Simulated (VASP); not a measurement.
# CaSi2Au2 (I4/mmm) in VASP: single point with r2SCAN

Aim: the single point of CaSi2Au2 with r2SCAN.

Everything below comes from runs of VASP 6.6.1. Logs are shortened: lines on timing, memory, paths and dates and some standing lists are left out, and cuts for length are marked.

**1. The cell of the first run**

The structure is tetragonal, space group I4/mmm (No. 139). The conventional cell has a = 4.274 Å, b = 4.274 Å, c = 10.003 Å, α = 90.00°, β = 90.00°, γ = 90.00°. Within 4.3 Å of Ca (site symmetry 4/mmm) lie 10 Si at 3.23 to 3.86 Å and 8 Au at 3.29 Å and 4 Ca at 4.27 Å. Si (site symmetry 4mm) has 1 Si at 2.28 Å and 4 Au at 2.53 Å within 3.0 Å. Within 3.3 Å of Au (site symmetry -4m2) lie 4 Si at 2.53 Å and 4 Au at 3.02 Å and 4 Ca at 3.29 Å.

**2. Single point, r2SCAN (18.27 Å³/atom)**

File POSCAR:

```
CaSi2Au2
1.0
   -2.1370953134      2.1370953134      5.0014613752
    2.1370953134     -2.1370953134      5.0014613752
    2.1370953134      2.1370953134     -5.0014613752
Ca Si Au
1 2 2
Direct
    0.0000000000      0.0000000000      0.0000000000
    0.3860183503      0.3860183503      0.0000000000
    0.6139816497      0.6139816497      0.0000000000
    0.7500000000      0.2500000000      0.5000000000
    0.2500000000      0.7500000000      0.5000000000
```

File INCAR.step1:

```
SYSTEM = CaSi2Au2
PREC     = Accurate       ! precision mode
ENCUT    = 550            ! plane-wave cutoff, eV
ISMEAR   = 0              ! smearing method
SIGMA    = 0.1            ! smearing width, eV
LREAL    = .False.        ! projectors in reciprocal space
LASPH    = .True.         ! aspherical terms in the spheres
NELM     = 120            ! most SCF steps
NBANDS   = 28             ! bands
GGA      = PE             ! functional
ALGO     = Normal         ! electronic algorithm
EDIFF    = 1E-5           ! SCF threshold, eV
LWAVE    = .True.         ! write WAVECAR
LCHARG   = .False.        ! write CHGCAR
GGA_COMPAT= .False.
```

File INCAR.step2:

```
SYSTEM = CaSi2Au2
PREC     = Accurate       ! precision mode
ENCUT    = 550            ! plane-wave cutoff, eV
EDIFF    = 1E-6           ! SCF threshold, eV
ISMEAR   = 0              ! smearing method
SIGMA    = 0.1            ! smearing width, eV
LREAL    = .False.        ! projectors in reciprocal space
LASPH    = .True.         ! aspherical terms in the spheres
NELM     = 120            ! most SCF steps
ALGO     = Normal         ! electronic algorithm
ISIF     = 2              ! what is computed and relaxed
LWAVE    = .False.        ! write WAVECAR
LCHARG   = .False.        ! write CHGCAR
METAGGA  = R2SCAN         ! meta-GGA
LMIXTAU  = .True.       
NBANDS   = 28             ! bands
ISTART   = 1            
GGA_COMPAT= .False.
```

File KPOINTS:

```
Automatic mesh
0
Gamma
  12 12 12
  0 0 0
```

Potentials or basis: VASP PAW PBE potentials, release 64 (Ca_sv, Si, Au).

Launch:

```bash
$ cat potpaw_PBE.64/Ca_sv/POTCAR potpaw_PBE.64/Si/POTCAR potpaw_PBE.64/Au/POTCAR > POTCAR
$ cp INCAR.step1 INCAR
$ mpirun -np 1 vasp_std > vasp.out
$ cp INCAR.step2 INCAR
$ mpirun -np 1 vasp_std > vasp.out
```

OUTCAR:

```text
SYSTEM = CaSi2Au2
   PREC = Accurate
   ENCUT = 550
   EDIFF = 1E-6
   ISMEAR = 0
   LREAL = .False.
   LASPH = .True.
   NELM = 120
   ISIF = 2
   METAGGA = R2SCAN
   ISTART = 1

 ion  position               nearest neighbor table
   1  0.000  0.000  0.000-   4 3.29   5 3.29   4 3.29   5 3.29   4 3.29   5 3.29   4 3.29   5 3.29

   2  0.386  0.386  0.000-   3 2.28   5 2.53   4 2.53   4 2.53   5 2.53
   3  0.614  0.614  0.000-   2 2.28   4 2.53   5 2.53   4 2.53   5 2.53
   4  0.750  0.250  0.500-   2 2.53   3 2.53   2 2.53   3 2.53   5 3.02   5 3.02   5 3.02   5 3.02
                             1 3.29   1 3.29   1 3.29   1 3.29
   5  0.250  0.750  0.500-   2 2.53   3 2.53   2 2.53   3 2.53   4 3.02   4 3.02   4 3.02   4 3.02
                             1 3.29   1 3.29   1 3.29   1 3.29

  LATTYP: Found a body centered tetragonal cell.
 ALAT       =     4.2741906268
 C/A-ratio  =     2.3403080545

  Lattice vectors:

 A1 = (  -2.1370953134,   2.1370953134,   5.0014613752)
 A2 = (   2.1370953134,  -2.1370953134,   5.0014613752)
 A3 = (   2.1370953134,   2.1370953134,  -5.0014613752)

Analysis of symmetry for initial positions (statically):
=====================================================================
 Subroutine PRICEL returns:
 Original cell was already a primitive cell.

 Routine SETGRP: Setting up the symmetry group for a
 body centered tetragonal supercell.

 Subroutine GETGRP returns: Found 16 space group operations
 (whereof 16 operations were pure point group operations)
 out of a pool of 16 trial point group operations.

The static configuration has the point symmetry D_4h.

Analysis of symmetry for dynamics (positions and initial velocities):
=====================================================================
 Subroutine PRICEL returns:
 Original cell was already a primitive cell.

 Routine SETGRP: Setting up the symmetry group for a
 body centered tetragonal supercell.

 Subroutine GETGRP returns: Found 16 space group operations
 (whereof 16 operations were pure point group operations)
 out of a pool of 16 trial point group operations.

The dynamic configuration has the point symmetry D_4h.

 Subroutine INISYM returns: Found 16 space group operations
 (whereof 16 operations are pure point group operations),
 and found     1 'primitive' translations

----------------------------------------------------------------------------------------

                                     Primitive cell

  volume of cell :      91.3702

  direct lattice vectors                    reciprocal lattice vectors
    -2.137095313  2.137095313  5.001461375     0.000000000  0.233962424  0.099970781
     2.137095313 -2.137095313  5.001461375     0.233962424  0.000000000  0.099970781
     2.137095313  2.137095313 -5.001461375     0.233962424  0.233962424  0.000000000

  length of vectors
     5.843711889  5.843711889  5.843711889     0.254425968  0.254425968  0.330872833

  position of ions in fractional coordinates (direct lattice)
     0.000000000  0.000000000  0.000000000
     0.386018350  0.386018350  0.000000000
     0.613981650  0.613981650  0.000000000
     0.750000000  0.250000000  0.500000000
     0.250000000  0.750000000  0.500000000

  ion indices of the primitive-cell ions
   primitive index   ion index
                 1           1
                 2           2
                 3           3
                 4           4
                 5           5

----------------------------------------------------------------------------------------

 KPOINTS: Automatic mesh

Automatic generation of k-mesh.
 Grid dimensions read from file:
 generate k-points for:   12   12   12

 Generating k-lattice:

  Cartesian coordinates                     Fractional coordinates (reciprocal lattice)
     0.000000000  0.019496869  0.008330898     0.083333333  0.000000000  0.000000000
     0.019496869  0.000000000  0.008330898     0.000000000  0.083333333  0.000000000
     0.019496869  0.019496869  0.000000000     0.000000000  0.000000000  0.083333333

  Length of vectors
     0.021202164  0.021202164  0.027572736

  Shift w.r.t. Gamma in fractional coordinates (k-lattice)
     0.000000000  0.000000000  0.000000000

 Subroutine IBZKPT returns following result:
 ===========================================

 Found    163 irreducible k-points:

 Following reciprocal coordinates:
            Coordinates               Weight
  0.000000  0.000000  0.000000      1.000000
  0.083333 -0.000000  0.000000      8.000000
  0.166667  0.000000 -0.000000      8.000000
  0.250000 -0.000000  0.000000      8.000000
  0.333333  0.000000  0.000000      8.000000
  0.416667  0.000000  0.000000      8.000000
[... 16 lines left out ...]
  0.500000  0.166667  0.000000     16.000000
 -0.416667  0.166667 -0.000000     16.000000
 [... further k-points ...]
   k-points           NKPTS =    163   k-points in BZ     NKDIM =    163   number of bands    NBANDS=     28
   number of dos      NEDOS =    301   number of ions     NIONS =      5
   total plane-waves  NPLWV = 110592
   dimension x,y,z NGX =    48 NGY =   48 NGZ =   48
   dimension x,y,z NGXF=    96 NGYF=   96 NGZF=   96
   ions per type =               1   2   2
   NGX,Y,Z   is equivalent  to a cutoff of  13.66, 13.66, 13.66 a.u.
   NGXF,Y,Z  is equivalent  to a cutoff of  27.31, 27.31, 27.31 a.u.
 SYSTEM =  CaSi2Au2
   PREC   = accura    normal or accurate (medium, high low for compatibility)
   ISTART =      1    job   : 0-new  1-cont  2-samecut
   ICHARG =      0    charge: 1-file 2-atom 10-const
   ISPIN  =      1    spin polarized calculation?
   LNONCOLLINEAR =      F non collinear calculations
   LSORBIT =      F    spin-orbit coupling
   LASPH  =      T    aspherical Exc in radial PAW
   ENCUT  =  550.0 eV  40.42 Ry    6.36 a.u.  11.17 11.17 11.17*2*pi/ulx,y,z
   NELM   =    120;   NELMIN=  2; NELMDL=  0     # of ELM steps
   EDIFF  = 0.1E-05   stopping-criterion for ELM
   LREAL  =      F    real-space projection
   EDIFFG = 0.1E-04   stopping-criterion for IOM
   NSW    =      0    number of steps for IOM
   IBRION =     -1    ionic relax: 0-MD 1-quasi-New 2-CG
   NFREE  =      0    steps in history (QN), initial steepest desc. (CG)
   ISIF   =      2    stress and relaxation
   ISYM   =      2    0-nonsym 1-usesym 2-fastsym
   POTIM  = 0.5000    time-step for ionic-motion
   TEBEG  =    0.0;   TEEND  =   0.0 temperature during run
   PSTRESS=    0.0 pullay stress
   NELECT =      40.0000    total number of electrons
   NUPDOWN=      -1.0000    fix difference up-down
   EMIN   =  10.00;   EMAX   =-10.00  energy-range for DOS
   EFERMI =   0.00;   METHOD = LEGACY
   ISMEAR =     0;   SIGMA  =   0.10  broadening in eV -4-tet -1-fermi 0-gaus
   EFERMI_NEDOS =   21; number of points for ismear=-14 and -15
   IALGO  =     38    algorithm
   IMIX   =      4    mixing-type and parameters
     AMIX     =   0.40;   BMIX     =  1.00
     AMIX_MAG =   1.60;   BMIX_MAG =  1.00
  volume/ion in A,a.u.               =      18.27       123.32
  Fermi-wavevector in a.u.,A,eV,Ry     =   1.243063  2.349049 21.023811  1.545207
  Thomas-Fermi vector in A             =   2.377391
   LORBIT       =      0    0 simple, 1 ext, 2 COOP (PROOUT), +10 PAW based schemes
   METAGGA = R2SCAN    functional components
   LHFCALC =     F    Hartree Fock is set to
   AEXX    =    0.0000 exact exchange contribution
   IVDW    =     0    specifies the selected vdW correction
   LEPSILON=     F    determine dielectric tensor
   LRPA    =     F    only Hartree local field effects (RPA)
 non-spin polarized calculation
 Gauss-broadening in eV      SIGMA  =   0.10
  energy-cutoff  :      550.00
  volume of cell :       91.37
 maximum number of plane-waves:      2703
 NGX is ok and might be reduce to    48
   NGX = 23   NGY = 23   NGZ = 23

 number of electron      40.0000002 magnetization

 Free energy of the ion-electron system (eV)
  ---------------------------------------------------
  ext. energy  EPLUGINS =         0.00000000
  ---------------------------------------------------
  free energy    TOTEN  =      -128.30196619 eV

  energy without entropy =     -128.29618187  energy(sigma->0) =     -128.29907403

 E-fermi :   7.9375     XC(G=0): -11.7893

 val. band max:        7.9361242522   @ k =   0.0833   0.0833   0.0833
 cond. band min:       7.9424358965   @ k =  -0.2500   0.5000   0.0833
 fundamental gap:      0.0063116443
 Fermi energy:         7.9374729181

 k-point     1 :       0.0000    0.0000    0.0000
  band No.  band energies     occupation
      1     -34.7846      2.00000
      2     -14.9650      2.00000
      3     -14.9346      2.00000
      4     -14.9346      2.00000
      5      -4.1888      2.00000
      6      -1.2114      2.00000
[... 20 lines left out ...]
     27      12.9669      0.00000
     28      13.4641      0.00000

 k-point     2 :       0.0833   -0.0000    0.0000
  band No.  band energies     occupation
      1     -34.7845      2.00000
      2     -14.9649      2.00000
      3     -14.9376      2.00000
      4     -14.9343      2.00000
      5      -4.1227      2.00000
      6      -1.2058      2.00000
[... 20 lines left out ...]
     27      12.6442      0.00000
     28      13.4055      0.00000

 k-point     3 :       0.1667    0.0000   -0.0000
  band No.  band energies     occupation
      1     -34.7842      2.00000
      2     -14.9647      2.00000
      3     -14.9457      2.00000
      4     -14.9333      2.00000
      5      -3.9307      2.00000
      6      -1.1962      2.00000
[... 20 lines left out ...]
     27      12.6273      0.00000
     28      13.2077      0.00000

 k-point     4 :       0.2500   -0.0000    0.0000
  band No.  band energies     occupation
      1     -34.7838      2.00000
      2     -14.9646      2.00000
      3     -14.9566      2.00000
      4     -14.9319      2.00000
      5      -3.6340      2.00000
      6      -1.2047      2.00000
[... 578 lines left out ...]
     27      13.1948      0.00000
     28      13.4736      0.00000

 k-point    23 :       0.5000    0.1667    0.0000
  band No.  band energies     occupation
      1     -34.7826      2.00000
      2     -14.9762      2.00000
      3     -14.9623      2.00000
      4     -14.9390      2.00000
      5      -2.7091      2.00000
      6      -1.2614      2.00000
[... 20 lines left out ...]
     27      13.2341      0.00000
     28      13.5050      0.00000

 k-point    24 :      -0.4167    0.1667   -0.0000
  band No.  band energies     occupation
      1     -34.7827      2.00000
      2     -14.9735      2.00000
      3     -14.9620      2.00000
      4     -14.9395      2.00000
      5      -2.9075      2.00000
      6      -1.0885      2.00000
[... 20 lines left out ...]
     27      13.1279      0.00000
     28      13.7696      0.00000

 [... further k-points ...]

------------------------ aborting loop because EDIFF is reached ----------------------------------------

  FORCE on cell =-STRESS in cart. coord.  units (eV):
  Direction    XX          YY          ZZ          XY          YZ          ZX
  --------------------------------------------------------------------------------------
  -------------------------------------------------------------------------------------
  Total        2.0268950      2.0268950      1.9806140      0.0000000      0.0000000      0.0000000
  in kB       35.5416128     35.5416128     34.7300766      0.0000000      0.0000000      0.0000000
  external PRESSURE =      35.2711007 kB  Pullay stress =       0.0000000 kB

 VOLUME and BASIS-vectors are now :
 -----------------------------------------------------------------------------
  energy-cutoff  :      550.00
  volume of cell :       91.37
      direct lattice vectors                 reciprocal lattice vectors
    -2.137095313  2.137095313  5.001461375     0.000000000  0.233962424  0.099970781
     2.137095313 -2.137095313  5.001461375     0.233962424  0.000000000  0.099970781
     2.137095313  2.137095313 -5.001461375     0.233962424  0.233962424  0.000000000

 POSITION                                       TOTAL-FORCE (eV/Angst)
 -----------------------------------------------------------------------------------
      0.00000      0.00000      0.00000         0.000000      0.000000      0.000000
      0.00000      0.00000      3.86131        -0.000000     -0.000000     -0.006846
      0.00000      0.00000      6.14161        -0.000000     -0.000000      0.006846
     -0.00000      2.13710      2.50073         0.000000      0.000000     -0.000000
      2.13710     -0.00000      2.50073         0.000000      0.000000     -0.000000
 -----------------------------------------------------------------------------------
    total drift:                                0.000000     -0.000000      0.000000

  FREE ENERGIE OF THE ION-ELECTRON SYSTEM (eV)
  ---------------------------------------------------
  free  energy   TOTEN  =      -128.3019661882 eV

  energy  without entropy=     -128.2961818712  energy(sigma->0) =     -128.29907403
```

It took 1.5 h on 1 thread of Intel Xeon 8259CL, shared host; peak memory 0.69 GiB.

What came out:

| Item | Value |
| --- | --- |
| Free energy | -128.3020 eV |
| Pressure | 3.5 GPa |
| Largest force | 0.007 eV/Å |
| Band gap on the k mesh | zero (bands 20 and 21 overlap by 3.72 eV) |

Forces in eV/Å, atoms in the order of the input:
```
Ca   0.000  0.000  0.000
Si   0.000  0.000 -0.007
Si   0.000  0.000  0.007
Au   0.000  0.000  0.000
Au   0.000  0.000  0.000
```

Stress tensor (GPa, compression positive):
```
3.55 0.00 0.00
0.00 3.55 0.00
0.00 0.00 3.47
```

Caveat: the cell stands under pressure; the PAW data sets were made with another functional, which shifts forces and pressure a little; spin-orbit coupling is left out, which moves the levels of the heavy elements.
